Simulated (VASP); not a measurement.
Sn8Ir7 (a cell with a defect), 15 atoms in the cell. The cell holds a defect, 15 atoms: a = 7.991 Å, b = 7.991 Å, c = 5.578 Å, α = 90.00°, β = 90.00°, γ = 120.00°. 

```yaml
Program: VASP 6.6.1
Task: single point
Functional: PBE
Potentials_or_basis: VASP PAW PBE potentials, release 64 (Sn_d, Ir)
Cutoff: 520 eV
k_mesh: 2 × 2 × 3
Occupations: methfessel-paxton, width 0.15 eV
Spin: no spin polarisation
Dipole_correction: no
Further_INCAR_settings: LREAL = Auto; ALGO = Fast; EDIFF = 1e-06; NBANDS = 100
```

Potentials or basis: VASP PAW PBE potentials, release 64 (Sn_d, Ir).

The run is started by

```bash
$ cat potpaw_PBE.64/Sn_d/POTCAR potpaw_PBE.64/Ir/POTCAR > POTCAR
$ mpirun -np 1 vasp_std > vasp.out
```

Hardware: 1 thread of Intel(R) Xeon(R) Platinum 8375C CPU @ 2.90GHz (Ice Lake), on a shared host.

Problem. Estimate the wall time of this run.

Solution. It took 17 min on 1 thread of Intel(R) Xeon(R) Platinum 8375C CPU @ 2.90GHz (Ice Lake), with other jobs on the host, peak memory 0.46 GiB. Counts: scf iterations 16, k points 8.
